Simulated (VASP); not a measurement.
# Bi2Te3 (Tellurobismuthite) with PBE: from relaxation to properties, part 4 of 5

What structure and properties does PBE give Bi2Te3 (Tellurobismuthite), and how near are they to the measured ones? The start is a cell from a database of measured crystal structures.

VASP 6.6.1, plane waves and PAW; the level of theory is named at each step.

Still holding for the runs below: Spin-orbit coupling is off here; with elements this heavy it splits and shifts levels by tenths of an eV or more.

So far, gap on the k-mesh (eV): step 2 (full relaxation (PBE)) 0.471; step 3 (second relaxation) 0.479; step 4 (density, ELF and potential (PBE)) 0.479; step 6 (density of states (PBE)) 0.474. The relaxed cell has a = 4.443, c = 31.836 Å (conventional setting).

## 7. Zone-centre phonons (PBE)

Level of this step: PBE; plane waves and PAW (Bi_d, Te) (VASP).

Zone-centre modes test whether the atoms sit at a minimum within this cell. IBRION = 8 takes the force constants from linear response, which needs tightly converged orbitals.

INCAR

```
SYSTEM = Bi2Te3
PREC = Accurate
ENCUT = 400
EDIFF = 1E-08
NELM = 100
ISMEAR = 0
SIGMA = 0.05
LREAL = .FALSE.
ALGO = Normal
GGA = PE
NBANDS = 30
LORBIT = 11
LWAVE = .FALSE.
LCHARG = .FALSE.
KPAR = 4
IBRION = 8
LEPSILON = .TRUE.
ISIF = 2
```

POSCAR

```
Bi2Te3
1.0
    2.2215988708      1.2826407060     10.6119677477
   -2.2215988708      1.2826407060     10.6119677477
    0.0000000000     -2.5652814122     10.6119677477
Bi Te
2 3
Direct
    0.3977415864      0.3977415864      0.3977415864
    0.6022584136      0.6022584136      0.6022584136
    0.0000000000      0.0000000000      0.0000000000
    0.2146622156      0.2146622156      0.2146622156
    0.7853377844      0.7853377844      0.7853377844
```

KPOINTS

```
Automatic mesh
0
Gamma
5 5 5
0 0 0
```

PAW data sets: Bi_d and Te (PBE family, release 64).

Started as:

```
$ mpirun -np 4 vasp_std
```

Log:

```text
[... set-up lines as in an earlier step ...]
 entering main loop
       N       E                     dE             d eps       ncg     rms          rms(c)
DAV:   1     0.391769362410E+03    0.39177E+03   -0.19073E+04  1148   0.126E+03
DAV:   2     0.212132963265E+02   -0.37056E+03   -0.35722E+03  1262   0.345E+02
DAV:   3    -0.171466444282E+02   -0.38360E+02   -0.36642E+02  1466   0.130E+02
DAV:   4    -0.186633571122E+02   -0.15167E+01   -0.15080E+01  1312   0.282E+01
[...]
DAV:  15    -0.184007064615E+02    0.28148E-06   -0.16433E-07  1074   0.180E-03    0.489E-04
DAV:  16    -0.184007064111E+02    0.50445E-07   -0.12046E-08   916   0.651E-04    0.279E-04
DAV:  17    -0.184007064042E+02    0.68303E-08   -0.29249E-09   648   0.369E-04
   1 F= -.18400706E+02 E0= -.18400706E+02  d E =-.533802E-13
 Linear response reoptimize wavefunctions to high precision
DAV:   1    -0.184007064173E+02   -0.13033E-07   -0.11622E-09   666   0.259E-04
DAV:   2    -0.184007064174E+02   -0.13551E-09   -0.26932E-10   630   0.128E-04
DAV:   3    -0.184007064174E+02   -0.15461E-10   -0.13142E-10   606   0.908E-05
 Linear response G [H, r] |phi>, progress :
  Direction:   1
       N       E                     dE             d eps       ncg     rms
RMM:   1    -0.126031346620E+03   -0.12603E+03    0.19910E+03  1373   0.274E+02
RMM:   2    -0.193315035854E+03   -0.67284E+02   -0.17029E+02  1911   0.506E+01
RMM:   3    -0.194386831455E+03   -0.10718E+01   -0.12055E+01  1944   0.148E+01
RMM:   4    -0.194464198203E+03   -0.77367E-01   -0.79429E-01  2276   0.580E+00
[...]
RMM:  14    -0.194486034468E+03    0.17499E-04    0.27244E-03  2722   0.256E-02
RMM:  15    -0.194486069254E+03   -0.34787E-04    0.32226E-03  2719   0.249E-02
RMM:  16    -0.194486046773E+03    0.22481E-04   -0.52440E-04  2738   0.248E-02
 Linear response G [H, r] |phi>, progress :
  Direction:   2
       N       E                     dE             d eps       ncg     rms
RMM:   1    -0.125678785273E+03   -0.12568E+03    0.19795E+03  1368   0.274E+02
RMM:   2    -0.195061197059E+03   -0.69382E+02   -0.16668E+02  1918   0.502E+01
RMM:   3    -0.196689899629E+03   -0.16287E+01   -0.13216E+01  1956   0.149E+01
RMM:   4    -0.196808314946E+03   -0.11842E+00   -0.82175E-01  2291   0.580E+00
[...]
RMM:  14    -0.196836964635E+03   -0.45218E-04    0.18766E-03  2725   0.237E-02
RMM:  15    -0.196836928776E+03    0.35859E-04   -0.16440E-03  2693   0.232E-02
RMM:  16    -0.196836972144E+03   -0.43368E-04    0.33528E-03  2716   0.229E-02
 Linear response G [H, r] |phi>, progress :
  Direction:   3
       N       E                     dE             d eps       ncg     rms
RMM:   1    -0.137984109412E+03   -0.13798E+03    0.19156E+03  1396   0.273E+02
RMM:   2    -0.194470349601E+03   -0.56486E+02   -0.17703E+02  1909   0.503E+01
[...]
RMM:   3    -0.478780329001E-01   -0.15440E-03   -0.29886E-04  4424   0.696E-02    0.325E-02
RMM:   4    -0.480423729073E-01   -0.16434E-03   -0.39843E-05  4383   0.326E-02    0.640E-03
[...]
RMM:  10    -0.480862609983E-01    0.28973E-07    0.13464E-07  4695   0.612E-05    0.925E-06
RMM:  11    -0.480862872565E-01   -0.26258E-07    0.44544E-09  4785   0.261E-05    0.257E-06
RMM:  12    -0.480862910482E-01   -0.37916E-08    0.16527E-08  4042   0.151E-05    0.169E-06
 first order change of Fermi-energy   0.26841E-04
 force on displaced ion       3 direction 1 :  -2.651  -0.000   0.000
 Born effective charge ion    3 direction 1 :  -5.902   0.000   0.000
 Linear response progress:
  Degree of freedom:   4/  6
       N       E                     dE             d eps       ncg     rms          rms(c)
RMM:   1    -0.661424743156E-01   -0.66142E-01    0.55440E-02  3029   0.736E-01
RMM:   2    -0.642920625081E-01    0.18504E-02   -0.34928E-03  1887   0.260E-01    0.677E-02
RMM:   3    -0.639988540805E-01    0.29321E-03    0.66302E-04  1897   0.110E-01    0.416E-02
RMM:   4    -0.642368434944E-01   -0.23799E-03   -0.11970E-03  2061   0.399E-02    0.243E-02
[...]
RMM:  13    -0.641082097836E-01    0.13415E-06    0.23293E-07  2289   0.331E-05    0.352E-06
RMM:  14    -0.641082177461E-01   -0.79625E-08    0.17754E-07  2161   0.157E-05    0.685E-07
RMM:  15    -0.641082271135E-01   -0.93674E-08    0.55056E-08  1488   0.992E-06    0.388E-07
 first order change of Fermi-energy  -0.71356E-04
 force on displaced ion       3 direction 3 :   0.000   0.000  -4.383
 Born effective charge ion    3 direction 3 :   0.000   0.000  -3.594
 Linear response progress:
  Degree of freedom:   5/  6
       N       E                     dE             d eps       ncg     rms          rms(c)
RMM:   1    -0.480734991999E-01   -0.48073E-01    0.46065E-02  7855   0.764E-01
RMM:   2    -0.471373495504E-01    0.93615E-03   -0.21826E-03  6009   0.214E-01    0.482E-02
RMM:   3    -0.472447474996E-01   -0.10740E-03   -0.36893E-04  7258   0.774E-02    0.418E-02
RMM:   4    -0.472850730490E-01   -0.40326E-04   -0.20901E-05  7381   0.253E-02    0.247E-02
[...]
RMM:   9    -0.473569280049E-01   -0.17295E-06    0.14801E-07  7389   0.229E-04    0.373E-05
RMM:  10    -0.473569039774E-01    0.24028E-07    0.16381E-07  7603   0.744E-05    0.148E-05
RMM:  11    -0.473569043624E-01   -0.38506E-09    0.91593E-08  7349   0.312E-05    0.241E-06
 first order change of Fermi-energy   0.48933E-04
 force on displaced ion       4 direction 1 :  -3.165   0.001  -0.000
 Born effective charge ion    4 direction 1 :  -4.403  -0.001  -0.000
 Linear response progress:
  Degree of freedom:   6/  6
       N       E                     dE             d eps       ncg     rms          rms(c)
RMM:   1    -0.652197327200E-01   -0.65220E-01    0.47961E-02  2337   0.784E-01
RMM:   2    -0.634915478489E-01    0.17282E-02   -0.27714E-03  1855   0.235E-01    0.597E-02
RMM:   3    -0.633924685506E-01    0.99079E-04   -0.27624E-04  1954   0.979E-02    0.527E-02
RMM:   4    -0.633719405875E-01    0.20528E-04   -0.60105E-05  2171   0.406E-02    0.297E-02
[...]
RMM:   9    -0.633524475739E-01    0.43367E-08   -0.49249E-07  1919   0.555E-04    0.119E-04
RMM:  10    -0.633524671394E-01   -0.19565E-07   -0.23010E-07  2256   0.264E-04    0.375E-05
RMM:  11    -0.633524749593E-01   -0.78199E-08   -0.98838E-09  2117   0.968E-05    0.251E-05
 first order change of Fermi-energy   0.41573E+00
```

Wall time 51 min (4 MPI ranks of Intel Xeon Platinum 8488C (Sapphire Rapids), shared host).

The run was cut off at its time limit.

More ranks or a longer limit would be the way on.

## 8. Dielectric tensor and Born charges (PBE)

The response to a static field gives the electronic dielectric tensor and the Born charges. It needs tightly converged orbitals, hence the small EDIFF.

Changes to INCAR since step 7:

```diff
@@ -6,3 +6,3 @@
 ISMEAR = 0
-SIGMA = 0.05
+SIGMA = 0.01
 LREAL = .FALSE.
@@ -15,4 +15,2 @@
 KPAR = 4
-IBRION = 8
 LEPSILON = .TRUE.
-ISIF = 2
```

POSCAR is that of step 7.

KPOINTS

```
Automatic mesh
0
Gamma
6 6 6
0 0 0
```

Started as:

```
$ mpirun -np 4 vasp_std
```

Log:

```text
[... set-up lines as in an earlier step ...]
 entering main loop
       N       E                     dE             d eps       ncg     rms          rms(c)
DAV:   1     0.386178715280E+03    0.38618E+03   -0.19014E+04  1920   0.126E+03
DAV:   2     0.195688381448E+02   -0.36661E+03   -0.35602E+03  2132   0.343E+02
DAV:   3    -0.172893413461E+02   -0.36858E+02   -0.35709E+02  2454   0.127E+02
DAV:   4    -0.186633878109E+02   -0.13740E+01   -0.13669E+01  2190   0.276E+01
[...]
DAV:  15    -0.183975863354E+02    0.28219E-06   -0.15174E-07  1846   0.174E-03    0.512E-04
DAV:  16    -0.183975862857E+02    0.49691E-07   -0.11868E-08  1524   0.637E-04    0.313E-04
DAV:  17    -0.183975862805E+02    0.52187E-08   -0.27941E-09  1128   0.361E-04
   1 F= -.18397586E+02 E0= -.18397586E+02  d E =-.311066E-11
 Linear response reoptimize wavefunctions to high precision
DAV:   1    -0.183975862959E+02   -0.15390E-07   -0.10351E-09  1140   0.253E-04
DAV:   2    -0.183975862959E+02   -0.36380E-11   -0.26422E-10  1116   0.125E-04
 Linear response G [H, r] |phi>, progress :
  Direction:   1
       N       E                     dE             d eps       ncg     rms
RMM:   1    -0.126350717719E+03   -0.12635E+03    0.19816E+03  2328   0.274E+02
RMM:   2    -0.197154144920E+03   -0.70803E+02   -0.16874E+02  3200   0.505E+01
RMM:   3    -0.198244466117E+03   -0.10903E+01   -0.12015E+01  3298   0.150E+01
RMM:   4    -0.198411121242E+03   -0.16666E+00   -0.83895E-01  3845   0.579E+00
[...]
RMM:  15    -0.198433197404E+03    0.13243E-04    0.19955E-02  4540   0.193E-02
RMM:  16    -0.198433205685E+03   -0.82809E-05    0.20403E-02  4591   0.190E-02
RMM:  17    -0.198433192510E+03    0.13175E-04    0.20086E-02  4600   0.188E-02
 Linear response G [H, r] |phi>, progress :
  Direction:   2
       N       E                     dE             d eps       ncg     rms
RMM:   1    -0.124897913030E+03   -0.12490E+03    0.19636E+03  2321   0.273E+02
RMM:   2    -0.192675106092E+03   -0.67777E+02   -0.17255E+02  3225   0.502E+01
RMM:   3    -0.193642239009E+03   -0.96713E+00   -0.12075E+01  3302   0.149E+01
RMM:   4    -0.193826730410E+03   -0.18449E+00   -0.90158E-01  3857   0.573E+00
[...]
RMM:  15    -0.193847442584E+03    0.33624E-04   -0.37206E-03  4569   0.195E-02
RMM:  16    -0.193847478815E+03   -0.36231E-04   -0.30973E-03  4568   0.193E-02
RMM:  17    -0.193847442732E+03    0.36082E-04   -0.34616E-03  4614   0.190E-02
 Linear response G [H, r] |phi>, progress :
  Direction:   3
       N       E                     dE             d eps       ncg     rms
RMM:   1    -0.137088452370E+03   -0.13709E+03    0.19350E+03  2352   0.272E+02
RMM:   2    -0.194641144427E+03   -0.57553E+02   -0.17821E+02  3216   0.505E+01
RMM:   3    -0.195451200776E+03   -0.81006E+00   -0.12033E+01  3296   0.147E+01
[...]
Direction:   1
       N       E                     dE             d eps       ncg     rms          rms(c)
RMM:   1    -0.131285194581E+02   -0.13129E+02   -0.85504E+01  3421   0.851E+00
RMM:   2    -0.160281807432E+02   -0.28997E+01   -0.48706E-01  3386   0.236E+00
RMM:   3    -0.160700967950E+02   -0.41916E-01   -0.22517E-02  3556   0.568E-01
RMM:   4    -0.160712727221E+02   -0.11759E-02   -0.21356E-03  3518   0.157E-01
[...]
RMM:  15    -0.160713067467E+02    0.14070E-08   -0.81544E-07  2763   0.121E-04
RMM:  16    -0.160713067472E+02   -0.47802E-09   -0.63275E-07  2722   0.119E-04
RMM:  17    -0.160713067469E+02    0.24874E-09   -0.74314E-07  2681   0.118E-04
 change of polarisation eV/A/(eV/A) component  1 :    32.143    -8.144     0.763
 dielectric tensor                  component  1 :    33.057    -8.122     0.761
 Linear response to external field (no local field effect), progress :
  Direction:   2
       N       E                     dE             d eps       ncg     rms          rms(c)
RMM:   1    -0.123487762461E+02   -0.12349E+02   -0.80004E+01  3400   0.831E+00
RMM:   2    -0.154017625292E+02   -0.30530E+01   -0.52055E-01  3417   0.233E+00
RMM:   3    -0.154394205761E+02   -0.37658E-01   -0.20579E-02  3575   0.557E-01
RMM:   4    -0.154404523612E+02   -0.10318E-02   -0.19297E-03  3531   0.156E-01
[...]
RMM:  11    -0.154404848138E+02   -0.31865E-08    0.41820E-07  3286   0.413E-04
RMM:  12    -0.154404848120E+02    0.17520E-08   -0.40487E-07  3070   0.184E-04
RMM:  13    -0.154404848124E+02   -0.39493E-09   -0.77561E-08  2935   0.137E-04
 change of polarisation eV/A/(eV/A) component  2 :    -8.144    30.881     0.771
 dielectric tensor                  component  2 :    -8.122    31.799     0.769
 Linear response to external field (no local field effect), progress :
  Direction:   3
       N       E                     dE             d eps       ncg     rms          rms(c)
RMM:   1    -0.115476380517E+02   -0.11548E+02   -0.72852E+01  3413   0.845E+00
RMM:   2    -0.145061393810E+02   -0.29585E+01   -0.34147E-01  3423   0.235E+00
RMM:   3    -0.145572309822E+02   -0.51092E-01   -0.22107E-02  3553   0.579E-01
RMM:   4    -0.145586151241E+02   -0.13841E-02   -0.21750E-03  3508   0.162E-01
[...]
RMM:  15    -0.145586514669E+02    0.51469E-09    0.19838E-06  3075   0.117E-04
RMM:  16    -0.145586514688E+02   -0.19207E-08    0.27399E-06  2973   0.114E-04
RMM:  17    -0.145586514692E+02   -0.39314E-09    0.26514E-06  2977   0.115E-04
 change of polarisation eV/A/(eV/A) component  3 :     0.763     0.771    29.117
 dielectric tensor                  component  3 :     0.761     0.769    30.040
 Linear response to external field, progress :
  Direction:   1
       N       E                     dE             d eps       ncg     rms          rms(c)
RMM:   1    -0.127271726268E+02   -0.12727E+02   -0.82639E+01  7232   0.845E+00
RMM:   2    -0.157100450572E+02   -0.29829E+01   -0.46020E-01  7203   0.236E+00    0.643E+00
RMM:   3    -0.154687307559E+02    0.24131E+00   -0.40731E-01  6340   0.274E+00    0.361E+00
RMM:   4    -0.162237893794E+02   -0.75506E+00   -0.58623E-01  6942   0.340E+00    0.461E-01
RMM:   5    -0.163665365629E+02   -0.14275E+00   -0.45885E-02  6913   0.115E+00    0.185E-01
RMM:   6    -0.164340912943E+02   -0.67555E-01   -0.68283E-03  7539   0.437E-01    0.851E-02
RMM:   7    -0.164426556219E+02   -0.85643E-02   -0.15231E-03  7275   0.158E-01    0.307E-02
```

Elapsed: 26 min, on 4 MPI ranks.

The run was cut off at its time limit.

More ranks or a longer limit would be the way on.

## 9. Independent-particle dielectric function (PBE)

LOPTICS sums transitions from filled to empty bands. The mesh is finer than in the run before. NBANDS is raised for it.

INCAR

```
SYSTEM = Bi2Te3
PREC = Accurate
ENCUT = 400
EDIFF = 1E-06
NELM = 100
ISMEAR = 0
SIGMA = 0.05
LREAL = .FALSE.
ALGO = Normal
GGA = PE
NBANDS = 64
LORBIT = 11
LWAVE = .FALSE.
LCHARG = .FALSE.
KPAR = 4
LOPTICS = .TRUE.
NEDOS = 1500
CSHIFT = 0.1
```

POSCAR is that of step 8.

KPOINTS

```
Automatic mesh
0
Gamma
8 8 8
0 0 0
```

Started as:

```
$ mpirun -np 4 vasp_std
```

Log:

```text
[... set-up lines as in an earlier step ...]
 entering main loop
       N       E                     dE             d eps       ncg     rms          rms(c)
DAV:   1     0.398013488624E+03    0.39801E+03   -0.16266E+04  8320   0.588E+02
DAV:   2     0.317299754368E+02   -0.36628E+03   -0.34188E+03  8720   0.189E+02
DAV:   3    -0.167192113571E+02   -0.48449E+02   -0.47038E+02  9640   0.786E+01
DAV:   4    -0.186357521391E+02   -0.19165E+01   -0.19120E+01 10136   0.168E+01
DAV:   5    -0.187266378683E+02   -0.90886E-01   -0.90874E-01 12320   0.343E+00    0.650E+00
DAV:   6    -0.183921481683E+02    0.33449E+00   -0.10345E-01 11784   0.253E+00    0.432E+00
DAV:   7    -0.183955067943E+02   -0.33586E-02   -0.12048E-01  9784   0.953E-01    0.162E+00
DAV:   8    -0.183990208027E+02   -0.35140E-02   -0.20678E-02  9720   0.419E-01    0.480E-01
DAV:   9    -0.183992210012E+02   -0.20020E-03   -0.10891E-03 11032   0.128E-01    0.258E-01
DAV:  10    -0.183994373037E+02   -0.21630E-03   -0.44015E-04  9624   0.481E-02    0.463E-02
DAV:  11    -0.183994415598E+02   -0.42561E-05   -0.23981E-05 11408   0.189E-02    0.259E-02
DAV:  12    -0.183994501497E+02   -0.85899E-05   -0.18405E-05  8840   0.111E-02    0.785E-03
DAV:  13    -0.183994506591E+02   -0.50939E-06   -0.64948E-07  8384   0.319E-03
   1 F= -.18399451E+02 E0= -.18399451E+02  d E =-.109888E-11
 optical routines
 imaginary and real dielectric function
 recalculating local potential from charge density
 direction            1
 direction            2
 direction            3
```

Wall time 7.8 min (4 MPI ranks); peak memory 5.1 GiB.

OUTCAR, selected parts (step 9):

```text
   k-points           NKPTS =     65   k-points in BZ     NKDIM =     65   number of bands    NBANDS=     64

   NELECT =      48.0000    total number of electrons

 E-fermi :   5.4019

 k-point     1 :       0.0000    0.0000    0.0000
  band No.  band energies     occupation
    ...
     20       3.8613      2.00000
     21       3.8613      2.00000
     22       4.5487      2.00000
     23       4.5487      2.00000
     24       5.1914      2.00000
     25       5.6656      0.00000
     26       6.2189      0.00000
     27       6.2189      0.00000
     28       7.2191      0.00000
     29       7.4186      0.00000
    ...

  Total        0.0636947      0.0636947     -0.0111542      0.0000000      0.0000000     -0.0000000
  in kB        0.5624655      0.5624655     -0.0984987      0.0000000      0.0000000     -0.0000000
  external PRESSURE =       0.3421441 kB  Pullay stress =       0.0000000 kB

 POSITION                                       TOTAL-FORCE (eV/Angst)
 -----------------------------------------------------------------------------------
      0.00000     -0.00000     12.66246         0.000000     -0.000000      0.027735
      0.00000     -0.00000     19.17344         0.000000      0.000000     -0.027735
      0.00000      0.00000      0.00000         0.000000      0.000000      0.000000
      0.00000     -0.00000      6.83397         0.000000     -0.000000      0.019070
      0.00000     -0.00000     25.00194         0.000000      0.000000     -0.019070
 -----------------------------------------------------------------------------------
    total drift:                                0.000000      0.000000      0.000000

  FREE ENERGIE OF THE ION-ELECTRON SYSTEM (eV)
  ---------------------------------------------------
  free  energy   TOTEN  =       -18.3994506591 eV

  energy  without entropy=      -18.3994506591  energy(sigma->0) =      -18.39945066

 plasma frequency squared (from intraband transitions) (eV^2)
  --------------------------------------------------------------------------------------
       0.000       0.000       0.000
       0.000       0.000      -0.000
       0.000      -0.000       0.000

[... 8 parts as in an earlier step ...]

[... 8 further parts left out ...]
```

With so small a gap the low-energy part of the spectrum hangs on the few k-points near the gap and is not converged. These are independent-particle spectra without excitons or local fields, and fine structure depends on the mesh and on CSHIFT.

Numbers from this step:

| Property | Result |
| --- | --- |
| SCF cycles | 13 |
| bands | 64 |
| Fermi energy | 5.402 eV |
| pressure | 0.03421 GPa |
| gap on the k-mesh | 0.4742 eV |
| least direct gap on the k-mesh | 0.4742 eV |

The imaginary dielectric function has structure finer than the step of the table below, so its rows give means over 1 eV, whole bins alone (the curve runs from 0 to 25.0 eV). Peaks (eV: height): xx 1.8: 61.6; zz 2.1: 63.2.

Table of imaginary dielectric function by photon energy; means over each step:

```csv
photon energy (eV),xx,zz
1,17.2,10.5
2,48.7,47.0
3,12.4,17.3
4,3.95,4.24
5,2.69,1.34
6,3.44,2.27
7,4.89,5.09
8,3.13,3.75
9,1.78,1.95
10,1.36,1.34
11,0.982,0.968
12,0.809,0.735
13,0.744,0.736
14,0.666,0.614
15,0.517,0.485
16,0.274,0.263
17,0.207,0.198
18,0.144,0.142
19,0.0801,0.0831
20,0.0522,0.0503
21,0.0286,0.0268
22,0.0187,0.0179
23,0.0228,0.0220
24,0.140,0.148
```

(Continued in part 5 of 5.)

[Lines on the potential files, build, host, timing and source positions are cut from VASP's logs without a mark.]

[Logs are printed without paths, hosts, clocks, repeated set-up lines and the standing remarks that a program may print on its own settings, such as how far it seeks lower states.]

[Hosts, paths, dates, database ids (printed as entryN), source tags and the programs' standing remarks are cut or masked in the printed files.]

[A measured line is paired with the nearest computed mode of its activity, which favours agreement.]

[In band tables of VASP the shares of atoms and orbitals are scaled to a sum of 1 inside the atoms' spheres.]
